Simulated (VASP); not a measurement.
Crystal: LaMgO3.

```xyz
5
Lattice="3.9458 0.0000 0.0000 0.0000 3.9458 0.0000 0.0000 0.0000 3.9458" Properties=species:S:1:pos:R:3 pbc="T T T"
La    0.0000    0.0000    0.0000
Mg    1.9729    1.9729    1.9729
O     0.0000    1.9729    1.9729
O     1.9729    0.0000    1.9729
O     1.9729    1.9729    0.0000
```

The cell comes from a database or a generator and needn't be the stable form of this composition.

```yaml
Program: VASP 6.6.1
Task: single point
Functional: PBEsol
Potentials_or_basis: VASP PAW PBE potentials, release 64 (La, Mg, O)
Cutoff: 520 eV
k_mesh: 7 × 7 × 7
Occupations: fermi-dirac, width 0.05 eV
Spin: no spin polarisation
```

On this cell: pressure -6.0 GPa; largest force zero by symmetry; band gap on the k mesh none (metal or under the smearing width).

The same run follows on a disturbed copy (atoms moved at random, drawn with an rms of 0.05 Å):

```
CELL_PARAMETERS angstrom
3.94579 0.00000 0.00000
0.00000 3.94579 0.00000
0.00000 0.00000 3.94579
ATOMIC_POSITIONS crystal
La 0.99669 0.00284 0.00623
Mg 0.48355 0.50288 0.51638
O 0.99223 0.50171 0.49299
O 0.50361 0.99613 0.49820
O 0.49479 0.49711 0.00175
```

Task: What does the disturbed cell give?

Result: The energy (extrapolated to zero smearing) moves by +9.8 meV/atom; pressure -5.7 GPa; largest force 1.204 eV/Å; band gap on the k mesh none (metal or under the smearing width).

Forces on the atoms (eV/Å):
```
La  -0.190  0.015  0.223
Mg   0.648 -0.343 -0.955
O   -0.232 -0.061  0.079
O   -0.135  0.432  0.056
O   -0.091 -0.042  0.597
```

Stress tensor (GPa, compression positive):
```
-5.86  0.11  0.18
 0.11 -5.93 -0.12
 0.18 -0.12 -5.32
```

Caveats: the PAW data sets were made with another functional, which shifts forces and pressure a little; an odd number of electrons without spin polarisation forces a metal; a magnetic or distorted state may lie lower.

Of two timed runs behind this (PBEsol single point; inputs of 5 atoms), the shorter needed 25 s of wall time and the longer 2.7 min, on 2 MPI ranks of AMD EPYC 7R13 (Zen 3). Launch command: `mpirun -np 2 vasp_std > vasp.out`. The hosts were shared with other jobs.
